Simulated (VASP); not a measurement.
# LaGaO3 (Pm-3m) in VASP: further runs

Runs on LaGaO3. Level: PBEsol. Tasks: single point.

Everything below comes from runs of VASP 6.6.1. Logs are shortened: lines on timing, memory, paths and dates and some standing lists are left out, and cuts for length are marked.

## (1) The crystal as given

It takes space group Pm-3m (No. 221, cubic). Conventional cell: a = 3.750 Å, b = 3.750 Å, c = 3.750 Å, α = 90.00°, β = 90.00°, γ = 90.00°. Around La (site symmetry m-3m) lie 12 O at 2.65 Å. Around Ga (site symmetry m-3m) lie 6 O at 1.88 Å. O (site symmetry 4/mmm) is surrounded by 2 Ga at 1.88 Å.

The cell comes from a database or a generator and needn't be the stable form of this composition.

## (2) Single point, PBEsol

Input file INCAR:

```
SYSTEM = LaGaO3
PREC     = Accurate       ! precision mode
ENCUT    = 520            ! plane-wave cutoff, eV
EDIFF    = 1E-7           ! SCF threshold, eV
ISMEAR   = 0              ! smearing method
SIGMA    = 0.01           ! smearing width, eV
LREAL    = .False.        ! projectors in reciprocal space
LASPH    = .True.         ! aspherical terms in the spheres
NELM     = 100            ! most SCF steps
ALGO     = Normal         ! electronic algorithm
ISIF     = 2              ! what is computed and relaxed
LWAVE    = .False.        ! write WAVECAR
LCHARG   = .True.         ! write CHGCAR
GGA      = PS             ! functional
LELF     = .True.         ! ELF
LVHAR    = .True.       
NBANDS   = 29             ! bands
```

Input file KPOINTS:

```
Automatic mesh
0
Gamma
  5 5 5
  0 0 0
```

Input file POSCAR:

```
LaGaO3
1.0
    3.7502021576      0.0000000000      0.0000000000
    0.0000000000      3.7502021576      0.0000000000
    0.0000000000      0.0000000000      3.7502021576
La Ga O
1 1 3
Direct
    0.5000000000      0.5000000000      0.5000000000
    0.0000000000      0.0000000000      0.0000000000
    0.0000000000      0.5000000000      0.0000000000
    0.0000000000      0.0000000000      0.5000000000
    0.5000000000      0.0000000000      0.0000000000
```

Potentials or basis: VASP PAW PBE potentials, release 64 (La, Ga_d, O).

On the command line:

```
cat potpaw_PBE.64/La/POTCAR potpaw_PBE.64/Ga_d/POTCAR potpaw_PBE.64/O/POTCAR > POTCAR
mpirun -np 1 vasp_std > vasp.out
```

OUTCAR:

```text
SYSTEM = LaGaO3
   PREC = Accurate
   ENCUT = 520
   EDIFF = 1E-7
   ISMEAR = 0
   LREAL = .False.
   LASPH = .True.
   NELM = 100
   ISIF = 2
   GGA = PS

 ion  position               nearest neighbor table
   1  0.500  0.500  0.500-   3 2.65   4 2.65   5 2.65   3 2.65   5 2.65   4 2.65   5 2.65   5 2.65
                             3 2.65   4 2.65   3 2.65   4 2.65   2 3.25   2 3.25   2 3.25   2 3.25
   2  0.000  0.000  0.000-   3 1.88   4 1.88   5 1.88   4 1.88   3 1.88   5 1.88   1 3.25   1 3.25
                             1 3.25   1 3.25   1 3.25   1 3.25   1 3.25   1 3.25
   3  0.000  0.500  0.000-   2 1.88   2 1.88   1 2.65   1 2.65   1 2.65   1 2.65
   4  0.000  0.000  0.500-   2 1.88   2 1.88   1 2.65   1 2.65   1 2.65   1 2.65
   5  0.500  0.000  0.000-   2 1.88   2 1.88   1 2.65   1 2.65   1 2.65   1 2.65

  LATTYP: Found a simple cubic cell.
 ALAT       =     3.7502021576

  Lattice vectors:

 A1 = (   3.7502021576,   0.0000000000,   0.0000000000)
 A2 = (   0.0000000000,   3.7502021576,   0.0000000000)
 A3 = (   0.0000000000,   0.0000000000,   3.7502021576)

Analysis of symmetry for initial positions (statically):
=====================================================================
 Subroutine PRICEL returns:
 Original cell was already a primitive cell.

 Routine SETGRP: Setting up the symmetry group for a
 simple cubic supercell.

 Subroutine GETGRP returns: Found 48 space group operations
 (whereof 48 operations were pure point group operations)
 out of a pool of 48 trial point group operations.

The static configuration has the point symmetry O_h .

Analysis of symmetry for dynamics (positions and initial velocities):
=====================================================================
 Subroutine PRICEL returns:
 Original cell was already a primitive cell.

 Routine SETGRP: Setting up the symmetry group for a
 simple cubic supercell.

 Subroutine GETGRP returns: Found 48 space group operations
 (whereof 48 operations were pure point group operations)
 out of a pool of 48 trial point group operations.

The dynamic configuration has the point symmetry O_h .

 Subroutine INISYM returns: Found 48 space group operations
 (whereof 48 operations are pure point group operations),
 and found     1 'primitive' translations

----------------------------------------------------------------------------------------

                                     Primitive cell

  volume of cell :      52.7429

  direct lattice vectors                    reciprocal lattice vectors
     3.750202158  0.000000000  0.000000000     0.266652292  0.000000000  0.000000000
     0.000000000  3.750202158  0.000000000     0.000000000  0.266652292  0.000000000
     0.000000000  0.000000000  3.750202158     0.000000000  0.000000000  0.266652292

  length of vectors
     3.750202158  3.750202158  3.750202158     0.266652292  0.266652292  0.266652292

  position of ions in fractional coordinates (direct lattice)
     0.500000000  0.500000000  0.500000000
     0.000000000  0.000000000  0.000000000
     0.000000000  0.500000000  0.000000000
     0.000000000  0.000000000  0.500000000
     0.500000000  0.000000000  0.000000000

  ion indices of the primitive-cell ions
   primitive index   ion index
                 1           1
                 2           2
                 3           3
                 4           4
                 5           5

----------------------------------------------------------------------------------------

 KPOINTS: Automatic mesh

Automatic generation of k-mesh.
 Grid dimensions read from file:
 generate k-points for:    5    5    5

 Generating k-lattice:

  Cartesian coordinates                     Fractional coordinates (reciprocal lattice)
     0.053330458  0.000000000  0.000000000     0.200000000  0.000000000  0.000000000
     0.000000000  0.053330458  0.000000000     0.000000000  0.200000000  0.000000000
     0.000000000  0.000000000  0.053330458     0.000000000  0.000000000  0.200000000

  Length of vectors
     0.053330458  0.053330458  0.053330458

  Shift w.r.t. Gamma in fractional coordinates (k-lattice)
     0.000000000  0.000000000  0.000000000

 Subroutine IBZKPT returns following result:
 ===========================================

 Found     10 irreducible k-points:

 Following reciprocal coordinates:
            Coordinates               Weight
  0.000000  0.000000  0.000000      1.000000
  0.200000  0.000000  0.000000      6.000000
  0.400000  0.000000  0.000000      6.000000
  0.200000  0.200000  0.000000     12.000000
  0.400000  0.200000  0.000000     24.000000
  0.400000  0.400000  0.000000     12.000000
  0.200000  0.200000  0.200000      8.000000
  0.400000  0.200000  0.200000     24.000000
  0.400000  0.400000  0.200000     24.000000
  0.400000  0.400000  0.400000      8.000000
   k-points           NKPTS =     10   k-points in BZ     NKDIM =     10   number of bands    NBANDS=     29
   number of dos      NEDOS =    301   number of ions     NIONS =      5
   total plane-waves  NPLWV =  21952
   dimension x,y,z NGX =    28 NGY =   28 NGZ =   28
   dimension x,y,z NGXF=    56 NGYF=   56 NGZF=   56
   ions per type =               1   1   3
   NGX,Y,Z   is equivalent  to a cutoff of  12.41, 12.41, 12.41 a.u.
   NGXF,Y,Z  is equivalent  to a cutoff of  24.82, 24.82, 24.82 a.u.
 SYSTEM =  LaGaO3
   PREC   = accura    normal or accurate (medium, high low for compatibility)
   ISTART =      0    job   : 0-new  1-cont  2-samecut
   ICHARG =      2    charge: 1-file 2-atom 10-const
   ISPIN  =      1    spin polarized calculation?
   LNONCOLLINEAR =      F non collinear calculations
   LSORBIT =      F    spin-orbit coupling
   LASPH  =      T    aspherical Exc in radial PAW
   ENCUT  =  520.0 eV  38.22 Ry    6.18 a.u.   6.97  6.97  6.97*2*pi/ulx,y,z
   NELM   =    100;   NELMIN=  2; NELMDL= -5     # of ELM steps
   EDIFF  = 0.1E-06   stopping-criterion for ELM
   LREAL  =      F    real-space projection
   EDIFFG = 0.1E-05   stopping-criterion for IOM
   NSW    =      0    number of steps for IOM
   IBRION =     -1    ionic relax: 0-MD 1-quasi-New 2-CG
   NFREE  =      0    steps in history (QN), initial steepest desc. (CG)
   ISIF   =      2    stress and relaxation
   ISYM   =      2    0-nonsym 1-usesym 2-fastsym
   POTIM  = 0.5000    time-step for ionic-motion
   TEBEG  =    0.0;   TEEND  =   0.0 temperature during run
   PSTRESS=    0.0 pullay stress
   NELECT =      42.0000    total number of electrons
   NUPDOWN=      -1.0000    fix difference up-down
   EMIN   =  10.00;   EMAX   =-10.00  energy-range for DOS
   EFERMI =   0.00;   METHOD = LEGACY
   ISMEAR =     0;   SIGMA  =   0.01  broadening in eV -4-tet -1-fermi 0-gaus
   EFERMI_NEDOS =   21; number of points for ismear=-14 and -15
   IALGO  =     38    algorithm
   IMIX   =      4    mixing-type and parameters
     AMIX     =   0.40;   BMIX     =  1.00
     AMIX_MAG =   1.60;   BMIX_MAG =  1.00
  volume/ion in A,a.u.               =      10.55        71.19
  Fermi-wavevector in a.u.,A,eV,Ry     =   1.517411  2.867491 31.327909  2.302536
  Thomas-Fermi vector in A             =   2.626670
   LORBIT       =      0    0 simple, 1 ext, 2 COOP (PROOUT), +10 PAW based schemes
   GGA     = PS    functional components
   LHFCALC =     F    Hartree Fock is set to
   AEXX    =    0.0000 exact exchange contribution
   IVDW    =     0    specifies the selected vdW correction
   LEPSILON=     F    determine dielectric tensor
   LRPA    =     F    only Hartree local field effects (RPA)
 non-spin polarized calculation
 Gauss-broadening in eV      SIGMA  =   0.01
  energy-cutoff  :      520.00
  volume of cell :       52.74
 maximum number of plane-waves:      1432
 NGX is ok and might be reduce to    28
   NGX = 13   NGY = 13   NGZ = 13

 number of electron      41.9999979 magnetization

 Free energy of the ion-electron system (eV)
  ---------------------------------------------------
  ext. energy  EPLUGINS =         0.00000000
  ---------------------------------------------------
  free energy    TOTEN  =       -37.58933282 eV

  energy without entropy =      -37.58933282  energy(sigma->0) =      -37.58933282

 E-fermi :   8.2807     XC(G=0): -12.6988

 val. band max:        8.1590367585   @ k =   0.4000   0.4000   0.0000
 cond. band min:      11.5263117896   @ k =   0.0000   0.0000   0.0000
 fundamental gap:      3.3672750310
 Fermi energy:         8.2807257548

 k-point     1 :       0.0000    0.0000    0.0000
  band No.  band energies     occupation
      1     -22.1735      2.00000
      2     -10.4704      2.00000
      3      -8.7846      2.00000
      4      -8.7846      2.00000
      5      -5.7782      2.00000
      6      -5.7782      2.00000
[... 21 lines left out ...]
     28      13.2690      0.00000
     29      13.5108      0.00000

 k-point     2 :       0.2000    0.0000    0.0000
  band No.  band energies     occupation
      1     -22.1333      2.00000
      2     -10.5840      2.00000
      3      -8.9204      2.00000
      4      -8.7641      2.00000
      5      -5.7244      2.00000
      6      -5.7244      2.00000
[... 21 lines left out ...]
     28      13.3971      0.00000
     29      13.4393      0.00000

 k-point     3 :       0.4000    0.0000    0.0000
  band No.  band energies     occupation
      1     -22.0667      2.00000
      2     -10.8802      2.00000
      3      -8.8588      2.00000
      4      -8.7301      2.00000
      5      -5.6367      2.00000
      6      -5.6367      2.00000
[... 21 lines left out ...]
     28      13.3651      0.00000
     29      14.2888      0.00000

 k-point     4 :       0.2000    0.2000    0.0000
  band No.  band energies     occupation
      1     -22.0956      2.00000
      2     -10.5539      2.00000
      3      -9.0914      2.00000
      4      -8.7821      2.00000
      5      -5.6622      2.00000
      6      -5.6202      2.00000
[... 21 lines left out ...]
     28      13.3447      0.00000
     29      13.7174      0.00000

 k-point     5 :       0.4000    0.2000    0.0000
  band No.  band energies     occupation
      1     -22.0332      2.00000
      2     -10.6421      2.00000
      3      -9.1439      2.00000
      4      -8.7734      2.00000
      5      -5.5588      2.00000
      6      -5.4892      2.00000
[... 21 lines left out ...]
     28      13.2611      0.00000
     29      14.5345      0.00000

 k-point     6 :       0.4000    0.4000    0.0000
  band No.  band energies     occupation
      1     -21.9780      2.00000
      2     -10.1025      2.00000
      3      -9.5239      2.00000
      4      -9.0474      2.00000
      5      -5.4225      2.00000
      6      -5.2728      2.00000
[... 21 lines left out ...]
     28      13.2114      0.00000
     29      14.9006      0.00000

 k-point     7 :       0.2000    0.2000    0.2000
  band No.  band energies     occupation
      1     -22.0602      2.00000
      2     -10.4680      2.00000
      3      -8.9935      2.00000
      4      -8.9935      2.00000
      5      -5.7335      2.00000
      6      -5.7335      2.00000
[... 21 lines left out ...]
     28      13.4828      0.00000
     29      14.0508      0.00000

 k-point     8 :       0.4000    0.2000    0.2000
  band No.  band energies     occupation
      1     -22.0016      2.00000
      2     -10.4118      2.00000
      3      -9.1825      2.00000
      4      -8.8168      2.00000
      5      -5.9386      2.00000
      6      -5.4652      2.00000
[... 21 lines left out ...]
     28      13.3751      0.00000
     29      14.9035      0.00000

 k-point     9 :       0.4000    0.4000    0.2000
  band No.  band energies     occupation
      1     -21.9495      2.00000
      2      -9.8877      2.00000
      3      -9.3414      2.00000
      4      -8.9662      2.00000
      5      -5.9822      2.00000
      6      -5.6675      2.00000
[... 21 lines left out ...]
     28      13.2954      0.00000
     29      14.9696      0.00000

 k-point    10 :       0.4000    0.4000    0.4000
  band No.  band energies     occupation
      1     -21.9026      2.00000
      2      -9.3883      2.00000
      3      -8.9596      2.00000
      4      -8.9596      2.00000
      5      -6.3545      2.00000
      6      -6.3545      2.00000
[... 21 lines left out ...]
     28      13.4414      0.00000
     29      14.3222      0.00000

------------------------ aborting loop because EDIFF is reached ----------------------------------------

  FORCE on cell =-STRESS in cart. coord.  units (eV):
  Direction    XX          YY          ZZ          XY          YZ          ZX
  --------------------------------------------------------------------------------------
  -------------------------------------------------------------------------------------
  Total        7.1835182      7.1835182      7.1835182     -0.0000000      0.0000000     -0.0000000
  in kB      218.2145668    218.2145668    218.2145668     -0.0000000      0.0000000     -0.0000000
  external PRESSURE =     218.2145668 kB  Pullay stress =       0.0000000 kB

 VOLUME and BASIS-vectors are now :
 -----------------------------------------------------------------------------
  energy-cutoff  :      520.00
  volume of cell :       52.74
      direct lattice vectors                 reciprocal lattice vectors
     3.750202158  0.000000000  0.000000000     0.266652292  0.000000000  0.000000000
     0.000000000  3.750202158  0.000000000     0.000000000  0.266652292  0.000000000
     0.000000000  0.000000000  3.750202158     0.000000000  0.000000000  0.266652292

 POSITION                                       TOTAL-FORCE (eV/Angst)
 -----------------------------------------------------------------------------------
      1.87510      1.87510      1.87510         0.000000      0.000000      0.000000
      0.00000      0.00000      0.00000         0.000000      0.000000      0.000000
      0.00000      1.87510      0.00000         0.000000      0.000000      0.000000
      0.00000      0.00000      1.87510         0.000000      0.000000      0.000000
      1.87510      0.00000      0.00000         0.000000      0.000000      0.000000
 -----------------------------------------------------------------------------------
    total drift:                               -0.000000      0.000000     -0.000000

  FREE ENERGIE OF THE ION-ELECTRON SYSTEM (eV)
  ---------------------------------------------------
  free  energy   TOTEN  =       -37.5893328222 eV

  energy  without entropy=      -37.5893328222  energy(sigma->0) =      -37.58933282
```

It took 20 s on 1 thread of Intel Xeon Platinum 8488C (Sapphire Rapids), shared host; peak memory 0.17 GiB.

What came out:

```
Free energy            : -37.5893 eV
Pressure               : 21.8 GPa
Band gap on the k mesh : 3.37 eV, indirect (least direct gap 3.64 eV)
```

Caveat: so large a pressure means that the cell lies far from this level's equilibrium, or that cutoff or potentials fall short; the potentials were made for another functional, which shifts forces and pressure; spin-orbit coupling is left out, which moves the levels of the heavy elements; an odd mesh through Γ misses points on the zone boundary, where band edges often lie.

(Part 1 of 2 ends here.)
